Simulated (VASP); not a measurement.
# MnNi3 (Pm-3m) in VASP: further runs

Runs on MnNi3. Level: PBEsol. Tasks: single point.

Everything below comes from runs of VASP 6.6.1. Logs are shortened: lines on timing, memory, paths and dates and some standing lists are left out, and cuts for length are marked.

## 1. The cell of the first run

Symmetry: Pm-3m, No. 221, cubic system. Conventional cell: a = 3.532 Å, b = 3.532 Å, c = 3.532 Å, α = 90.00°, β = 90.00°, γ = 90.00°. Mn (site symmetry m-3m) has 12 Ni at 2.50 Å within 3.3 Å. Within 3.3 Å of Ni (site symmetry 4/mmm) lie 4 Mn at 2.50 Å and 8 Ni at 2.50 Å.

## 2. Single point, PBEsol, collinear spin, ferromagnetic start

Contents of INCAR:

```
PREC = Accurate
ENCUT = 520
EDIFF = 1E-7
ISMEAR = -1
SIGMA = 0.1
LREAL = F
LASPH = T
NELM = 150
ALGO = Normal
ISIF = 2
LWAVE = F
LCHARG = F
ISPIN = 2
MAGMOM = 2.8 1 1 1
LORBIT = 11
LMAXMIX = 4
GGA = PS
NBANDS = 34
```

Contents of KPOINTS:

```
regular mesh
0
Gamma
  7 7 7
```

Contents of POSCAR:

```
MnNi3
1.0
    3.5320899280      0.0000000000      0.0000000000
    0.0000000000      3.5320899280      0.0000000000
    0.0000000000      0.0000000000      3.5320899280
Mn Ni
1 3
Direct
    0.0000000000      0.0000000000      0.0000000000
    0.0000000000      0.5000000000      0.5000000000
    0.5000000000      0.0000000000      0.5000000000
    0.5000000000      0.5000000000      0.0000000000
```

Potentials or basis: VASP PAW PBE potentials, release 64 (Mn_pv, Ni).

Started as:

```bash
$ cat potpaw_PBE.64/Mn_pv/POTCAR potpaw_PBE.64/Ni/POTCAR > POTCAR
$ mpirun -np 1 vasp_std > vasp.out
```

OUTCAR:

```text
PREC = Accurate
   ENCUT = 520
   EDIFF = 1E-7
   ISMEAR = -1
   LREAL = F
   LASPH = T
   NELM = 150
   ISIF = 2
   ISPIN = 2
   LORBIT = 11
   GGA = PS

 ion  position               nearest neighbor table
   1  0.000  0.000  0.000-   2 2.50   3 2.50   4 2.50   2 2.50   3 2.50   2 2.50   4 2.50   2 2.50
                             3 2.50   4 2.50   3 2.50   4 2.50
   2  0.000  0.500  0.500-   1 2.50   3 2.50   4 2.50   1 2.50   4 2.50   1 2.50   3 2.50   1 2.50
                             3 2.50   4 2.50   4 2.50   3 2.50
   3  0.500  0.000  0.500-   1 2.50   2 2.50   4 2.50   1 2.50   4 2.50   2 2.50   4 2.50   4 2.50
                             1 2.50   2 2.50   1 2.50   2 2.50
   4  0.500  0.500  0.000-   1 2.50   2 2.50   3 2.50   2 2.50   3 2.50   1 2.50   3 2.50   3 2.50
                             1 2.50   2 2.50   2 2.50   1 2.50

  LATTYP: Found a simple cubic cell.
 ALAT       =     3.5320899280

  Lattice vectors:

 A1 = (   3.5320899280,   0.0000000000,   0.0000000000)
 A2 = (   0.0000000000,   3.5320899280,   0.0000000000)
 A3 = (   0.0000000000,   0.0000000000,   3.5320899280)

Analysis of symmetry for initial positions (statically):
=====================================================================
 Subroutine PRICEL returns:
 Original cell was already a primitive cell.

 Routine SETGRP: Setting up the symmetry group for a
 simple cubic supercell.

 Subroutine GETGRP returns: Found 48 space group operations
 (whereof 48 operations were pure point group operations)
 out of a pool of 48 trial point group operations.

The static configuration has the point symmetry O_h .

Analysis of symmetry for dynamics (positions and initial velocities):
=====================================================================
 Subroutine PRICEL returns:
 Original cell was already a primitive cell.

 Routine SETGRP: Setting up the symmetry group for a
 simple cubic supercell.

 Subroutine GETGRP returns: Found 48 space group operations
 (whereof 48 operations were pure point group operations)
 out of a pool of 48 trial point group operations.

The dynamic configuration has the point symmetry O_h .

Analysis of structural, dynamic, and magnetic symmetry:
=====================================================================
 Subroutine PRICEL returns:
 Original cell was already a primitive cell.

 Routine SETGRP: Setting up the symmetry group for a
 simple cubic supercell.

 Subroutine GETGRP returns: Found 48 space group operations
 (whereof 48 operations were pure point group operations)
 out of a pool of 48 trial point group operations.

The overall configuration has the point symmetry O_h .

 Subroutine INISYM returns: Found 48 space group operations
 (whereof 48 operations are pure point group operations),
 and found     1 'primitive' translations

----------------------------------------------------------------------------------------

                                     Primitive cell

  volume of cell :      44.0652

  direct lattice vectors                    reciprocal lattice vectors
     3.532089928  0.000000000  0.000000000     0.283118499  0.000000000  0.000000000
     0.000000000  3.532089928  0.000000000     0.000000000  0.283118499  0.000000000
     0.000000000  0.000000000  3.532089928     0.000000000  0.000000000  0.283118499

  length of vectors
     3.532089928  3.532089928  3.532089928     0.283118499  0.283118499  0.283118499

  position of ions in fractional coordinates (direct lattice)
     0.000000000  0.000000000  0.000000000
     0.000000000  0.500000000  0.500000000
     0.500000000  0.000000000  0.500000000
     0.500000000  0.500000000  0.000000000

  ion indices of the primitive-cell ions
   primitive index   ion index
                 1           1
                 2           2
                 3           3
                 4           4

----------------------------------------------------------------------------------------

 KPOINTS: regular mesh

Automatic generation of k-mesh.
 Grid dimensions read from file:
 generate k-points for:    7    7    7

 Generating k-lattice:

  Cartesian coordinates                     Fractional coordinates (reciprocal lattice)
     0.040445500  0.000000000  0.000000000     0.142857143  0.000000000  0.000000000
     0.000000000  0.040445500  0.000000000     0.000000000  0.142857143  0.000000000
     0.000000000  0.000000000  0.040445500     0.000000000  0.000000000  0.142857143

  Length of vectors
     0.040445500  0.040445500  0.040445500

  Shift w.r.t. Gamma in fractional coordinates (k-lattice)
     0.000000000  0.000000000  0.000000000

 Subroutine IBZKPT returns following result:
 ===========================================

 Found     20 irreducible k-points:

 Following reciprocal coordinates:
            Coordinates               Weight
  0.000000  0.000000  0.000000      1.000000
  0.142857  0.000000  0.000000      6.000000
  0.285714  0.000000  0.000000      6.000000
  0.428571  0.000000  0.000000      6.000000
  0.142857  0.142857  0.000000     12.000000
  0.285714  0.142857  0.000000     24.000000
[... 12 lines left out ...]
  0.428571  0.428571  0.285714     24.000000
  0.428571  0.428571  0.428571      8.000000
   k-points           NKPTS =     20   k-points in BZ     NKDIM =     20   number of bands    NBANDS=     34
   number of dos      NEDOS =    301   number of ions     NIONS =      4
   total plane-waves  NPLWV =  21952
   dimension x,y,z NGX =    28 NGY =   28 NGZ =   28
   dimension x,y,z NGXF=    56 NGYF=   56 NGZF=   56
   ions per type =               1   3
   NGX,Y,Z   is equivalent  to a cutoff of  13.18, 13.18, 13.18 a.u.
   NGXF,Y,Z  is equivalent  to a cutoff of  26.36, 26.36, 26.36 a.u.
 SYSTEM =  unknown system
   PREC   = accura    normal or accurate (medium, high low for compatibility)
   ISTART =      0    job   : 0-new  1-cont  2-samecut
   ICHARG =      2    charge: 1-file 2-atom 10-const
   ISPIN  =      2    spin polarized calculation?
   LNONCOLLINEAR =      F non collinear calculations
   LSORBIT =      F    spin-orbit coupling
   LASPH  =      T    aspherical Exc in radial PAW
   ENCUT  =  520.0 eV  38.22 Ry    6.18 a.u.   6.57  6.57  6.57*2*pi/ulx,y,z
   NELM   =    150;   NELMIN=  2; NELMDL= -5     # of ELM steps
   EDIFF  = 0.1E-06   stopping-criterion for ELM
   LREAL  =      F    real-space projection
   EDIFFG = 0.1E-05   stopping-criterion for IOM
   NSW    =      0    number of steps for IOM
   IBRION =     -1    ionic relax: 0-MD 1-quasi-New 2-CG
   NFREE  =      0    steps in history (QN), initial steepest desc. (CG)
   ISIF   =      2    stress and relaxation
   ISYM   =      2    0-nonsym 1-usesym 2-fastsym
   POTIM  = 0.5000    time-step for ionic-motion
   TEBEG  =    0.0;   TEEND  =   0.0 temperature during run
   PSTRESS=    0.0 pullay stress
   NELECT =      43.0000    total number of electrons
   NUPDOWN=      -1.0000    fix difference up-down
   EMIN   =  10.00;   EMAX   =-10.00  energy-range for DOS
   EFERMI =   0.00;   METHOD = LEGACY
   ISMEAR =    -1;   SIGMA  =   0.10  broadening in eV -4-tet -1-fermi 0-gaus
   EFERMI_NEDOS =   21; number of points for ismear=-14 and -15
   IALGO  =     38    algorithm
   IMIX   =      4    mixing-type and parameters
     AMIX     =   0.40;   BMIX     =  1.00
     AMIX_MAG =   1.60;   BMIX_MAG =  1.00
  volume/ion in A,a.u.               =      11.02        74.34
  Fermi-wavevector in a.u.,A,eV,Ry     =   1.623800  3.068537 35.874846  2.636727
  Thomas-Fermi vector in A             =   2.717191
   LORBIT       =     11    0 simple, 1 ext, 2 COOP (PROOUT), +10 PAW based schemes
   GGA     = PS    functional components
   LHFCALC =     F    Hartree Fock is set to
   AEXX    =    0.0000 exact exchange contribution
   IVDW    =     0    specifies the selected vdW correction
   LEPSILON=     F    determine dielectric tensor
   LRPA    =     F    only Hartree local field effects (RPA)
 spin polarized calculation
  energy-cutoff  :      520.00
  volume of cell :       44.07
 maximum number of plane-waves:      1213
 NGX is ok and might be reduce to    28
   NGX = 13   NGY = 13   NGZ = 13

 number of electron      43.0000006 magnetization       4.4441940

 Free energy of the ion-electron system (eV)
  ---------------------------------------------------
  ext. energy  EPLUGINS =         0.00000000
  ---------------------------------------------------
  free energy    TOTEN  =       -28.51770973 eV

  energy without entropy =      -28.37536273  energy(sigma->0) =      -28.44653623

 E-fermi :   9.3082     XC(G=0): -13.5100

 val. band max:        9.3058126509   @ k =   0.1429   0.0000   0.0000
 cond. band min:       9.3113516500   @ k =   0.4286   0.4286   0.2857
 fundamental gap:      0.0055389991
 Fermi energy:         9.3082348358

 spin component 1

 k-point     1 :       0.0000    0.0000    0.0000
  band No.  band energies     occupation
      1     -39.8518      1.00000
      2     -39.8518      1.00000
      3     -39.8518      1.00000
      4       0.3838      1.00000
      5       4.3357      1.00000
      6       4.3357      1.00000
[... 709 lines left out ...]
     32      29.8875      0.00000
     33      29.8875      0.00000
 Fermi energy:         9.3082348358

 spin component 2

 k-point     1 :       0.0000    0.0000    0.0000
  band No.  band energies     occupation
      1     -36.5746      1.00000
      2     -36.5746      1.00000
      3     -36.5746      1.00000
      4       0.5337      1.00000
      5       5.1752      1.00000
      6       5.1947      1.00000
[... 709 lines left out ...]
     32      30.0042      0.00000
     33      30.0042      0.00000
 [bands above 33 left out]

------------------------ aborting loop because EDIFF is reached ----------------------------------------

  FORCE on cell =-STRESS in cart. coord.  units (eV):
  Direction    XX          YY          ZZ          XY          YZ          ZX
  --------------------------------------------------------------------------------------
  -------------------------------------------------------------------------------------
  Total       -1.2841467     -1.2841467     -1.2841467      0.0000000      0.0000000     -0.0000000
  in kB      -46.6906547    -46.6906547    -46.6906547      0.0000000      0.0000000     -0.0000000
  external PRESSURE =     -46.6906547 kB  Pullay stress =       0.0000000 kB

 VOLUME and BASIS-vectors are now :
 -----------------------------------------------------------------------------
  energy-cutoff  :      520.00
  volume of cell :       44.07
      direct lattice vectors                 reciprocal lattice vectors
     3.532089928  0.000000000  0.000000000     0.283118499  0.000000000  0.000000000
     0.000000000  3.532089928  0.000000000     0.000000000  0.283118499  0.000000000
     0.000000000  0.000000000  3.532089928     0.000000000  0.000000000  0.283118499

 POSITION                                       TOTAL-FORCE (eV/Angst)
 -----------------------------------------------------------------------------------
      0.00000      0.00000      0.00000         0.000000      0.000000      0.000000
      0.00000      1.76604      1.76604         0.000000      0.000000      0.000000
      1.76604      0.00000      1.76604         0.000000      0.000000      0.000000
      1.76604      1.76604      0.00000         0.000000      0.000000      0.000000
 -----------------------------------------------------------------------------------
    total drift:                                0.000000      0.000000      0.000000

  FREE ENERGIE OF THE ION-ELECTRON SYSTEM (eV)
  ---------------------------------------------------
  free  energy   TOTEN  =       -28.5177097324 eV

  energy  without entropy=      -28.3753627314  energy(sigma->0) =      -28.44653623

 total charge

# of ion       s       p       d       tot
------------------------------------------
    1        0.373   6.315   5.027  11.715
    2        0.519   0.532   8.331   9.383
    3        0.519   0.532   8.331   9.383
    4        0.519   0.532   8.331   9.383
--------------------------------------------------
tot          1.931   7.911  30.021  39.863

 magnetization (x)

# of ion       s       p       d       tot
------------------------------------------
    1        0.013   0.018   3.059   3.089
    2       -0.019  -0.030   0.488   0.439
    3       -0.019  -0.030   0.488   0.439
    4       -0.019  -0.030   0.488   0.439
--------------------------------------------------
tot         -0.044  -0.072   4.522   4.405
```

Run time: 92 s. Hardware: 1 thread of Intel Xeon 8259CL, shared host; peak memory 0.2 GiB.

What came out:

* Free energy: -28.5177 eV
* Pressure: -4.7 GPa
* Net moment: 4.44 μB per cell
* Site moments: Mn +3.09; Ni +0.44 μB
* Valence electrons inside the program's atomic spheres: Mn 11.71; Ni 9.38

Caveat: the cell stands under tension; the PAW data sets were made with another functional, which shifts forces and pressure a little.

## 3. Single point, PBEsol, collinear spin, ferromagnetic start

This run uses another cell than the first one, of 11.36 Å³/atom.

Contents of INCAR:

```
PREC = Accurate
ENCUT = 520
EDIFF = 1E-6
ISMEAR = -1
SIGMA = 0.1
LREAL = F
LASPH = T
NELM = 150
ALGO = Normal
ISIF = 2
LWAVE = F
LCHARG = T
ISPIN = 2
MAGMOM = 2.8 1 1 1
LORBIT = 11
LMAXMIX = 4
GGA = PS
LELF = T
LVHAR = T
NBANDS = 34
```

Contents of KPOINTS:

```
Automatic mesh
0
Gamma
  7 7 7
```

Contents of POSCAR:

```
MnNi3
1.0
    3.5688851794      0.0000000000      0.0000000000
    0.0000000000      3.5688851794      0.0000000000
    0.0000000000      0.0000000000      3.5688851794
Mn Ni
1 3
Direct
    0.0000000000      0.0000000000      0.0000000000
    0.0000000000      0.5000000000      0.5000000000
    0.5000000000      0.0000000000      0.5000000000
    0.5000000000      0.5000000000      0.0000000000
```

Potentials or basis: VASP PAW PBE potentials, release 64 (Mn_pv, Ni).

Started as:

```bash
$ cat potpaw_PBE.64/Mn_pv/POTCAR potpaw_PBE.64/Ni/POTCAR > POTCAR
$ mpirun -np 1 vasp_std > vasp.out
```

Run time: 82 s. Hardware: 1 thread of Intel Xeon 8259CL, shared host; peak memory 0.2 GiB.

Results (log left out):

* Free energy: -28.4542 eV
* Pressure: -9.9 GPa
* Net moment: 4.58 μB per cell
* Site moments: Mn +3.17; Ni +0.46 μB
* Valence electrons inside the program's atomic spheres: Mn 11.67; Ni 9.33

Levels at points of the mesh, in eV from the Fermi level:
Spin up:
| k point | band 21 | band 22 | band 23 | band 24 | band 25 | band 26 | band 27 | band 28 |
| --- | --- | --- | --- | --- | --- | --- | --- | --- |
| (0.00, 0.00, 0.00) | -0.19 | 0.14 | 0.14 | 0.14 | 2.47 | 2.47 | 2.47 | 9.16 |
Spin down:
| k point | band 17 | band 18 | band 19 | band 20 | band 21 | band 22 |
| --- | --- | --- | --- | --- | --- | --- |
| (0.00, 0.00, 0.00) | 0.37 | 0.37 | 0.37 | 1.87 | 1.87 | 2.37 |

Caveat: the cell stands under tension; the PAW data sets were made with another functional, which shifts forces and pressure a little.

## 4. Single point, PBEsol, collinear spin, ferromagnetic start

This run uses another cell than the first one, of 11.71 Å³/atom.

Contents of INCAR:

```
PREC = Accurate
ENCUT = 520
EDIFF = 1E-6
ISMEAR = -1
SIGMA = 0.1
LREAL = False
LASPH = True
NELM = 150
ALGO = Normal
ISIF = 2
LWAVE = False
LCHARG = True
ISPIN = 2
MAGMOM = 2.8 1 1 1
LORBIT = 11
LMAXMIX = 4
GGA = PS
LELF = True
LVHAR = True
NBANDS = 34
```

Contents of KPOINTS:

```
regular mesh
0
Gamma
  7 7 7
```

Contents of POSCAR:

```
MnNi3
1.0
    3.6049369648      0.0000000000      0.0000000000
    0.0000000000      3.6049369648      0.0000000000
    0.0000000000      0.0000000000      3.6049369648
Mn Ni
1 3
Direct
    0.0000000000      0.0000000000      0.0000000000
    0.0000000000      0.5000000000      0.5000000000
    0.5000000000      0.0000000000      0.5000000000
    0.5000000000      0.5000000000      0.0000000000
```

Started as:

```bash
$ cat potpaw_PBE.64/Mn_pv/POTCAR potpaw_PBE.64/Ni/POTCAR > POTCAR
$ mpirun -np 1 vasp_std > vasp.out
```

It took 78 s on 1 thread of Intel Xeon 8259CL, shared host; peak memory 0.2 GiB.

It converged, with:

```
Free energy                                           : -28.3499 eV
Pressure                                              : -14.1 GPa
Net moment                                            : 4.70 μB per cell
Site moments                                          : Mn +3.25; Ni +0.47 μB
Valence electrons inside the program's atomic spheres : Mn 11.62; Ni 9.28
```

Levels at points of the mesh, in eV from the Fermi level:
Spin up:
```
           k point  band 22  band 23  band 24  band 25  band 26  band 27
(0.00, 0.00, 0.00)     0.09     0.09     0.09     2.44     2.44     2.44
```
Spin down:
```csv
k point,band 16,band 17,band 18,band 19,band 20,band 21,band 22,band 23
"(0.00, 0.00, 0.00)",0.14,0.38,0.38,0.38,1.88,1.88,2.39,2.39
```

Caveat: the cell stands under tension; the PAW data sets were made with another functional, which shifts forces and pressure a little.

## 5. Single point, PBEsol, collinear spin, ferromagnetic start

This run uses another cell than the first one, of 12.06 Å³/atom.

Contents of INCAR:

```
SYSTEM = MnNi3
ALGO = Normal ; EDIFF = 1E-6
ENCUT = 520 ; GGA = PS
ISIF = 2 ; ISMEAR = -1
ISPIN = 2 ; LASPH = .True.
LCHARG = .True. ; LELF = .True.
LMAXMIX = 4 ; LORBIT = 11
LREAL = .False. ; LVHAR = .True.
LWAVE = .False. ; MAGMOM = 2.8 1 1 1
NBANDS = 34 ; NELM = 150
PREC = Accurate ; SIGMA = 0.1
```

Contents of KPOINTS:

```
k-points
0
Gamma
  7 7 7
  0 0 0
```

Contents of POSCAR:

```
MnNi3
1.0
    3.6402817379      0.0000000000      0.0000000000
    0.0000000000      3.6402817379      0.0000000000
    0.0000000000      0.0000000000      3.6402817379
Mn Ni
1 3
Direct
    0.0000000000      0.0000000000      0.0000000000
    0.0000000000      0.5000000000      0.5000000000
    0.5000000000      0.0000000000      0.5000000000
    0.5000000000      0.5000000000      0.0000000000
```

Started as:

```bash
$ cat potpaw_PBE.64/Mn_pv/POTCAR potpaw_PBE.64/Ni/POTCAR > POTCAR
$ mpirun -np 1 vasp_std > vasp.out
```

It took 76 s on 1 thread of Intel Xeon 8259CL, shared host; peak memory 0.2 GiB.

It converged, with:

```
Free energy                                           : -28.2124 eV
Pressure                                              : -17.6 GPa
Net moment                                            : 4.83 μB per cell
Site moments                                          : Mn +3.33; Ni +0.49 μB
Valence electrons inside the program's atomic spheres : Mn 11.59; Ni 9.23
```

Levels at points of the mesh, in eV from the Fermi level:
Spin up:
```csv
k point,band 22,band 23,band 24,band 25,band 26,band 27
"(0.00, 0.00, 0.00)",0.04,0.04,0.04,2.41,2.41,2.41
```
Spin down:
```
           k point  band 15  band 16  band 17  band 18  band 19  band 20  band 21  band 22  band 23  band 24
(0.00, 0.00, 0.00)    -0.35     0.16     0.38     0.38     0.38     1.89     1.89     2.39     2.39     2.39
```

Caveat: the cell stands under tension; the PAW data sets were made with another functional, which shifts forces and pressure a little.

(Continued in part 2 of 2.)
